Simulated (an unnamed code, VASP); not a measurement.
## Cross-check of Sr (fcc) between VASP and the unnamed code

One calculation is typed for both programs; each brings its own data sets. How far apart do they land? The cell is taken from a series of runs on this material, whose earlier steps may have relaxed, scaled, displaced or heated it; both programs get it as it stands.

Program: the unnamed code. Level of theory: plane waves, with VASP 6.6.1 beside it; PBE0. Results are calculated unless marked as measured.

### 1. Set-up

Symmetry: Fm-3m, No. 225, cubic system. Conventional cell: a = 6.029 Å, b = 6.029 Å, c = 6.029 Å, α = 90.00°, β = 90.00°, γ = 90.00°. Sr has 12 Sr at 4.26 Å nearest.

### 2. The unnamed code: single point, PBE0

The unnamed code runs on its default PAW (the set named soft_2) files.

A single point takes one fixed geometry, so differences don't come from the geometry; what else differs is listed under the comparison.

input.yaml reads:

```yaml
crystal:
  lattice:
    - [0.0, 3.0143010691, 3.0143010691]
    - [3.0143010691, 0.0, 3.0143010691]
    - [3.0143010691, 3.0143010691, 0.0]
  atoms:
    - { symbol: Sr, position: [0.0, 0.0, 0.0] }
basis:
  ecutwfc: 420
  xc_grid: 2
hamiltonian:
  xc: pbe0
kpoints:
  mp_grid: { grid: [7, 7, 7] }
scf:
  occupations: { method: fermi_dirac, width: 0.05 }
  max_iter: 150
output:
  forces: true
  stress: true
checkpoint:
  write: "../pbe0.run"
  compress: false
  write_wavefunctions: false
  write_every: 100000
```

Run with:

```bash
dft run input.yaml --threads 4 --pin off --max-ram 9420MiB --backend cpu --events-out ev --progress --plain --runs-dir out
```

Numbers of over 12 decimals in the logs are rounded to 6 here.

The program printed:

```text
Warning: output.stress: scf.convergence.dr2_threshold = 1e-7 eV (the SCF's general default) is looser than the 1e-10 eV advised for a printed stress (1e-10 eV for each atom of the cell: 1). What an SCF threshold leaves in a stress goes as its square root, and in the free energy as the threshold itself, and one threshold admits the most on a small cell: [figures from the program's tests cut] Set scf.convergence.dr2_threshold to 1e-10 eV or tighter. The threshold is an SCF's pass mark: one that does not reach it within its budget of iterations ends unconverged, or closes short of it on a stop that the run arms, and scf.convergence.dr2_threshold's page says what that costs each kind of run
Warning: output.stress: scf.exx.energy_threshold = 1e-6 eV is looser than the 1e-8 eV advised for a stress under a hybrid functional (1e-8 eV for each atom of the cell: 1). Every SCF of the exchange loop can meet its threshold on dr2 while the loop round them stops early: no threshold on dr2 bounds what that leaves in the stress. Set scf.exx.energy_threshold to 1e-8 eV or tighter. The threshold is the loop's pass mark: a loop that does not reach it within its budget of cycles ends unconverged, and scf.exx.energy_threshold's page has the law
Engine: dft, aarch64-unknown-linux-gnu
Pseudopotentials: kind: paw
Pseudopotential: Sr, paw, valence charge 10, recommended cutoff 420 eV (normal), Sr.paw
Functional definition: PBE0
  parameter a = 0.25
  parameter kappa = 0.804
  parameter beta = 0.066725
  exchange = (1 - a)*pbe_x(kappa = kappa, mu = beta*pi^2/3) + a*exact_x
  correlation = pbe_c(beta = beta)
Crystal: 1 atoms, lattice volume = 54.776 Å³
Basis set: ecut = 420 eV, 1067 PW (Γ), exchange–correlation on 60×60×60 points (8 copies of the dense FFT grid, shifted against one another)
Bands: 9, of which v1, the nominal top of the filled ones, is band 5 counted from 1 (4 counted from 0)
Symmetry: 48 space group operations
Space group: Fm-3m (ITA 225), of the structure as read, at distance tolerance 3.8e-5 Å
k-points: 20 of 343
Non-local potential: Sr, projectors of the file, l = 0: 3, l = 1: 2, l = 2: 2
PAW form: soft (Blöchl's): semilocal exchange-correlation on the pseudo side does not see the compensation charge
PAW frozen core: Sr, regenerated for the run's functional, and the local potential with it (the file was generated under x = pbe(κ = 0.804, μ = 0.219515), c = pbe(β = 0.066725))
PAW one-centre angular grid: Sr, 110 points (default); XC on 64 Gauss nodes
Initial density: superposition of atomic densities (neutral atoms: chi_scale 0, normalization atom), corrected by the library's trained network
Initial wavefunctions: pseudopotential atomic-orbital guess
Functional: x = pbe(κ = 0.804, μ = 0.219515), c = pbe(β = 0.066725), warm-up for x = 0.75 pbe(κ = 0.804, μ = 0.219515) + 0.25 exact, c = pbe(β = 0.066725)
SCF iter   1: F=—  HF=-3544.229965 eV  |F-HF|=—  |Δ(HF+E_count)|=         —  Δρ=1.37e-3  dr2=1.37e-3  ethr=1.77e-3  ⟨swp⟩=10.2  Hψ=1024  notcnv=0
preconditioner: auto → none  [insulator: Δε(μ)=0.243 eV  Ē_g=3.556 eV  σ=0.050 eV  W_gap=0.51  n_scr=8 (ndim 8)  ℏωp=7.1 eV  f_vac=0.000  D(μ)=1.82/eV (n_scr^D=14)]
SCF iter   2: F=—  HF=-3544.229956 eV  |F-HF|=—  |Δ(HF+E_count)|=   9.31e-6  Δρ=5.28e-4  dr2=1.99e-4  ethr=1.37e-5  ⟨swp⟩=3.1  Hψ=434  notcnv=0  defer=1
iter 3 solved again at ethr=2.87e-8 eV; its pass at ethr=1.99e-6 eV (dr2=2.87e-6 eV) is discarded
SCF iter   3: F=—  HF=-3544.229988 eV  |F-HF|=—  |Δ(HF+E_count)|=   3.23e-5  Δρ=6.36e-5  dr2=3.04e-6  ethr=2.87e-8  ⟨swp⟩=3.8  Hψ=717  notcnv=0  defer=1
SCF iter   4: F=—  HF=-3544.229989 eV  |F-HF|=—  |Δ(HF+E_count)|=   1.33e-6  Δρ=1.13e-5  dr2=5.06e-8  ethr=2.87e-8  ⟨swp⟩=2.4  Hψ=300  notcnv=0  defer=1
SCF iter   5: F=—  HF=-3544.229989 eV  |F-HF|=—  |Δ(HF+E_count)|=   4.94e-9  Δρ=3.21e-6  dr2=3.07e-9  ethr=5.06e-10  ⟨swp⟩=3.4  Hψ=396  notcnv=0
SCF iter   6: F=-3544.229989 eV  HF=-3544.229989 eV  |F-HF|=1.11e-10  |Δ(HF+E_count)|=  6.08e-10  Δρ=6.59e-7  dr2=1.91e-10  ethr=3.07e-11  ⟨swp⟩=3.1  Hψ=401  notcnv=0
SCF 1 converged in 6 iterations: F = -3544.229989 eV  dr2 = 1.91e-10
  greatest PAW one-centre occupation: 0.988 electrons in one spin orbital (limit 2), on the Sr atom at site 0 (counted from 0), in its partial waves of l = 0
Initial density: handed on by an earlier stage of this run
Initial wavefunctions: those handed on with the density
Functional: x = 0.75 pbe(κ = 0.804, μ = 0.219515) + 0.25 exact, c = pbe(β = 0.066725)
Frozen-core exchange: fock
iter 1 solved again at ethr=2.61e-5 eV; its pass at ethr=1.00e-1 eV (dr2=2.61e-3 eV) is discarded
[...]
Frozen-core exchange: fock
SCF iter   1: F=—  HF=-3546.539054 eV  |F-HF|=—  |Δ(HF+E_count)|=         —  Δρ=4.85e-4  dr2=9.77e-4  ethr=2.51e-4  ⟨swp⟩=2.5  Hψ=378  notcnv=0
preconditioner: auto → none  [metal: Δε(μ)=0.017 eV  Ē_g=4.813 eV  σ=0.050 eV  W_gap=0.08  n_scr=8 (ndim 8)  ℏωp=7.1 eV  f_vac=0.000  D(μ)=1.39/eV (n_scr^D=14)]
SCF iter   2: F=—  HF=-3546.538976 eV  |F-HF|=—  |Δ(HF+E_count)|=   7.83e-5  Δρ=1.23e-4  dr2=6.79e-4  ethr=2.80e-6  ⟨swp⟩=3.3  Hψ=312  notcnv=0
[...]
SCF 3 converged in 4 iterations: F = -3546.538974 eV  dr2 = 6.51e-9
[...]
SCF 5 converged in 3 iterations: F = -3546.542033 eV  dr2 = 5.57e-9
  Residual-converged pass: ⟨swp⟩=4.9  Hψ=501  notcnv=0  max |occ|·‖R‖ = 2.3e-6 eV (tolerance 2.4e-6 eV)  dr2=5.58e-9  dr2_onsite=4.04e-10  max |Δocc| = 1.4e-8
hybrid outer 4: dexx = +1.438e-3 eV, tail = inf eV, Δε = 4.27e-2 eV (about 1.08e-1 eV left of the loop's levels), ΔF = 1.01e-31 eV/Å (tail inf)
Frozen-core exchange: fock
[...]
preconditioner: auto → none  [insulator: Δε(μ)=0.217 eV  Ē_g=4.826 eV  σ=0.050 eV  W_gap=0.80  n_scr=8 (ndim 8)  ℏωp=7.1 eV  f_vac=0.000  D(μ)=0.52/eV (n_scr^D=0)]
[...]
SCF 6 converged in 3 iterations: F = -3546.545259 eV  dr2 = 7.91e-9
  Residual-converged pass: ⟨swp⟩=5.3  Hψ=510  notcnv=0  max |occ|·‖R‖ = 2.4e-6 eV (tolerance 2.4e-6 eV)  dr2=1.13e-8  dr2_onsite=7.08e-10  max |Δocc| = 1.3e-9
hybrid outer 5: dexx = +1.777e-3 eV, tail = inf eV, Δε = 6.38e-2 eV (about 1.27e1 eV left of the loop's levels), ΔF = 5.96e-32 eV/Å (tail inf)
Frozen-core exchange: fock
[...]
preconditioner: auto → none  [insulator: Δε(μ)=0.356 eV  Ē_g=4.833 eV  σ=0.050 eV  W_gap=0.94  n_scr=8 (ndim 8)  ℏωp=7.1 eV  f_vac=0.000  D(μ)=0.15/eV (n_scr^D=0)]
[...]
SCF 7 stopped early in 2 iterations: F = -3546.548353 eV  dr2 = 1.66e-5
hybrid outer 6: dexx = +4.891e-4 eV, tail = inf eV, Δε = 1.03e-1 eV (about 6.23e-1 eV left of the loop's levels)
Frozen-core exchange: fock
[...]
preconditioner: auto → none  [insulator: Δε(μ)=0.426 eV  Ē_g=4.837 eV  σ=0.050 eV  W_gap=0.97  n_scr=8 (ndim 8)  ℏωp=7.1 eV  f_vac=0.000  D(μ)=0.08/eV (n_scr^D=0)]
SCF iter   2: F=—  HF=-3546.548342 eV  |F-HF|=—  |Δ(HF+E_count)|=   9.51e-7  Δρ=4.11e-5  dr2=2.60e-6  ethr=5.04e-8  ⟨swp⟩=2.0  Hψ=283  notcnv=0
SCF iter   3: F=—  HF=-3546.548342 eV  |F-HF|=—  |Δ(HF+E_count)|=   1.61e-7  Δρ=1.65e-6  dr2=1.51e-6  ethr=1.05e-8  ⟨swp⟩=2.1  Hψ=285  notcnv=0
SCF iter   4: F=—  HF=-3546.548375 eV  |F-HF|=—  |Δ(HF+E_count)|=   3.31e-5  Δρ=1.16e-5  dr2=1.83e-7  ethr=1.32e-11  ⟨swp⟩=5.1  Hψ=732  notcnv=0
SCF iter   5: F=—  HF=-3546.548375 eV  |F-HF|=—  |Δ(HF+E_count)|=   3.74e-8  Δρ=7.65e-7  dr2=8.32e-8  ethr=1.32e-11  ⟨swp⟩=4.4  Hψ=483  notcnv=0
SCF iter   6: F=—  HF=-3546.548375 eV  |F-HF|=—  |Δ(HF+E_count)|=   2.61e-7  Δρ=3.16e-6  dr2=3.20e-8  ethr=3.28e-12  ⟨swp⟩=4.7  Hψ=517  notcnv=0
SCF iter   7: F=—  HF=-3546.548375 eV  |F-HF|=—  |Δ(HF+E_count)|=   3.71e-9  Δρ=1.16e-7  dr2=1.91e-8  ethr=3.28e-12  ⟨swp⟩=4.0  Hψ=420  notcnv=0
Mixer restart at iter 7: flushing history
SCF iter   8: F=-3546.548375 eV  HF=-3546.548375 eV  |F-HF|=1.03e-9  |Δ(HF+E_count)|=   4.99e-8  Δρ=1.47e-6  dr2=8.07e-9  ethr=1.00e-12  ⟨swp⟩=4.6  Hψ=422  notcnv=0
SCF 8 converged in 8 iterations: F = -3546.548375 eV  dr2 = 8.07e-9
  Residual-converged pass: ⟨swp⟩=1.6  Hψ=199  notcnv=0  max |occ|·‖R‖ = 2.4e-6 eV (tolerance 2.4e-6 eV)  dr2=8.07e-9  dr2_onsite=3.63e-12  max |Δocc| = 2.0e-14
hybrid outer 7: dexx = +3.785e-6 eV, tail = 3.39e-6 eV, Δε = 7.43e-3 eV (about 5.57e-4 eV left of the loop's levels)
Frozen-core exchange: fock
SCF iter   1: F=—  HF=-3546.548375 eV  |F-HF|=—  |Δ(HF+E_count)|=         —  Δρ=2.27e-6  dr2=7.71e-9  ethr=1.33e-9  ⟨swp⟩=4.6  Hψ=464  notcnv=0
preconditioner: auto → none  [insulator: Δε(μ)=0.428 eV  Ē_g=4.837 eV  σ=0.050 eV  W_gap=0.97  n_scr=8 (ndim 8)  ℏωp=7.1 eV  f_vac=0.000  D(μ)=0.08/eV (n_scr^D=0)]
SCF iter   2: F=-3546.548375 eV  HF=-3546.548375 eV  |F-HF|=9.11e-10  |Δ(HF+E_count)|=   1.87e-9  Δρ=1.39e-6  dr2=2.61e-9  ethr=6.10e-11  ⟨swp⟩=2.0  Hψ=285  notcnv=0  defer=1
SCF 9 converged in 2 iterations: F = -3546.548375 eV  dr2 = 2.61e-9
  Residual-converged pass: ⟨swp⟩=3.0  Hψ=287  notcnv=0  max |occ|·‖R‖ = 2.4e-6 eV (tolerance 2.4e-6 eV)  dr2=2.65e-9  dr2_onsite=2.70e-12  max |Δocc| = 2.7e-12
hybrid outer 8: dexx = +5.600e-9 eV, tail = 6.75e-9 eV, Δε = 1.10e-4 eV (about 1.29e-4 eV left of the loop's levels), ΔF = 3.86e-31 eV/Å (tail 1.99e-31)
hybrid SCF converged: 8 outer / 31 inner (+6 warm-up), last move |dexx| = 5.60e-9 eV, tail = 6.75e-9 eV
Stability not checked: this state was not tested for a lower state beside it, because the functional holds exact exchange (a hybrid, or Hartree-Fock), whose exchange loop this test does not read (fock_operator; see scf.lower_state_search)
Free energy (F): -3546.548375 eV
Frozen-core exchange: fock
Harris-Foulkes:  -3546.548375 eV  (|F-HF|=9.11e-10)
Internal energy: -3546.547322 eV  (E = F + TS)
E sigma→0 (E₀):  -3546.547849 eV
Entropy (-TS):   -0.001053 eV (-1.053 meV/atom)
Fermi energy:    5.152027 eV
--- Per-component energies (eV) ---
  E_band       = -156.019244
  E_kinetic    = 241.299382
  E_local      = -767.954511  (includes V_loc(G=0)·N_el)
  E_nonlocal   = 202.473591
  E_hartree    = 193.714604
  E_xc         = -131.821402
  E_vxc        = -122.946277  (∫ρ·V_xc dr)
  E_exx        = -26.550157  (= α·E_x^exact, valence–valence)
  E_paw        = -2709.791810  (= ΣΔE_a)
  E_vpaw       = -43.220184  (= ΣTr[D̂ρ^β])
  E_aug_tail   = -0.000001  (compensation charges beyond the density's cutoff)
  E_ewald      = -547.559674
  E_core_change = -0.357343  (= ΣΔE_core)
  E_smearing   = -0.001053  (= −TS)
  E_closure    = -0.000000  (closes the sum)
  Σ components = -3546.548375   (vs F -3546.548375, Δ=-4.55e-13)
--- Forces (eV/Å), atoms counted from 1 ---
  atom   1  Sr     0.00000000     0.00000000     0.00000000
  max |Σ_I F_I| component: 3.45e-31 eV/Å
--- Stress (GPa, compression-positive) ---
        0.739510       0.000000      -0.000000
        0.000000       0.739510       0.000000
       -0.000000       0.000000       0.739510
  P = ⅓ Tr σ = 0.7395 GPa (7.395 kbar)
--- Band table (eV; the first three rows and the last of 20) ---
  k-point 0: bands = ["-34.8341", "-15.4216", "-15.4216", "-15.4216", "0.3350", "8.4575", "8.4575"]
  k-point 1: bands = ["-34.8312", "-15.4643", "-15.4271", "-15.4271", "0.7107", "7.9078", "8.5901"]
  k-point 2: bands = ["-34.8247", "-15.5574", "-15.4393", "-15.4393", "1.7775", "6.8570", "8.5434"]
  k-point 19: bands = ["-34.8143", "-15.5690", "-15.5573", "-15.4910", "5.3668", "6.0310", "6.3352"]
  guard bands above this table: 2 of the run's 9 bands. The solve was not asked for them (output.publish_guard_bands: true or output.eigenvalues: true publishes all)
```

Wall time 80 s (4 threads of Arm Neoverse V2, overloaded host).

The column dr2 measures how far the density is from self-consistency, as an energy; F and HF (Harris–Foulkes) agree once it is small.

The run ends at a pressure of 0.74 GPa.

(Continued in part 2 of 2.)

[Lines on the potential files, build, host, timing and source positions are cut from VASP's logs without a mark.]

[Logs are printed without paths, hosts, clocks, repeated set-up lines and the standing remarks that a program may print on its own settings, such as how far it seeks lower states.]

[Hosts, paths, dates, database ids (printed as entryN), source tags and the programs' standing remarks are cut or masked in the printed files.]

[VASP runs that did not converge can be left out without a line of their own.]
